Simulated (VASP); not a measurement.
# WS2 (Tungstenite): change of polarisation, branches joined against displacement, fitted and tested on a withheld row

The database entry behind the starting cell differs from later determinations by our own check (an axis about 1.4 % long against later determinations), so it need not match the best structure at ambient conditions.

System: WS2 (Tungstenite), 2 W and 4 S in the cell, space group P6_3/mmc. Cell as run: a = 3.180, b = 3.180, c = 12.500 Å, angles 90.0, 90.0, 120.0°, 6 atoms. From the study “Born charge of WS2 (Tungstenite) from moved atoms”.

Method: Born charge from Berry-phase polarisation, PBE; plane waves and PAW (VASP 6.6.1).

The table, with one value held back:

| displacement (Å) | change of polarisation, branches joined (μC/cm²) |
| --- | --- |
| -0.04 | ? |
| -0.02 | 0.1682 |
| 0 | 0.0000 |
| 0.02 | -0.1679 |
| 0.04 | -0.3357 |

What change of polarisation, branches joined should the row at displacement = -0.04 Å hold? Fit a suitable law to the other rows.

**Law.** For small displacements the polarisation changes in proportion to them, with the effective charge as the constant. In symbols, ΔP = c0 + c1 u, with change of polarisation, branches joined in μC/cm².

**Fit.** Least squares on 4 rows: the means are 0.01 for u and -0.08385 for the value; the sums about the means are Sxx = 0.002 and Sxy = -0.016796. So c1 = Sxy/Sxx = -8.398 and c0 = -0.08385 − c1 × 0.01 = 1.3000e-4.

| displacement (Å) | computed | fit | computed − fit |
| --- | --- | --- | --- |
| -0.02 | 0.1682 | 0.16809 | 0.00011 |
| 0 | 0.0000 | 0.00013 | -0.00013 |
| 0.02 | -0.1679 | -0.16783 | -0.00007 |
| 0.04 | -0.3357 | -0.33579 | 0.00009 |

The slope is -8.398 μC/cm² per Å; times the cell's volume, 109.5 Å³, over 1602 it is a dipole of -0.574 e Å a cell per Å of this displacement.

**Prediction.** At displacement = -0.04 Å the law predicts 0.33605 μC/cm². The computed value is 0.3369 μC/cm², 0.00085 above the prediction (0.3 % of it). The row lies beyond the fitted rows, so this is an extrapolation. The miss is 8.3 times the rms residual of the fit, 0.00010.

Wall times in the study that this comes from, which may hold more runs than are used here (VASP, SCF, PBE, WS2, 6 atoms, cutoff 400 eV), all on 2 MPI ranks of AMD EPYC 7R43 (Zen 3), shared host:

| k-mesh | runs | wall time |
| --- | --- | --- |
| 9×9×2 | 1 | 41 s |
| 15×15×4 | 5 | 4.7 to 11 min each |

[Hosts, paths, dates, database ids (printed as entryN), source tags and the programs' standing remarks are cut or masked in the printed files.]
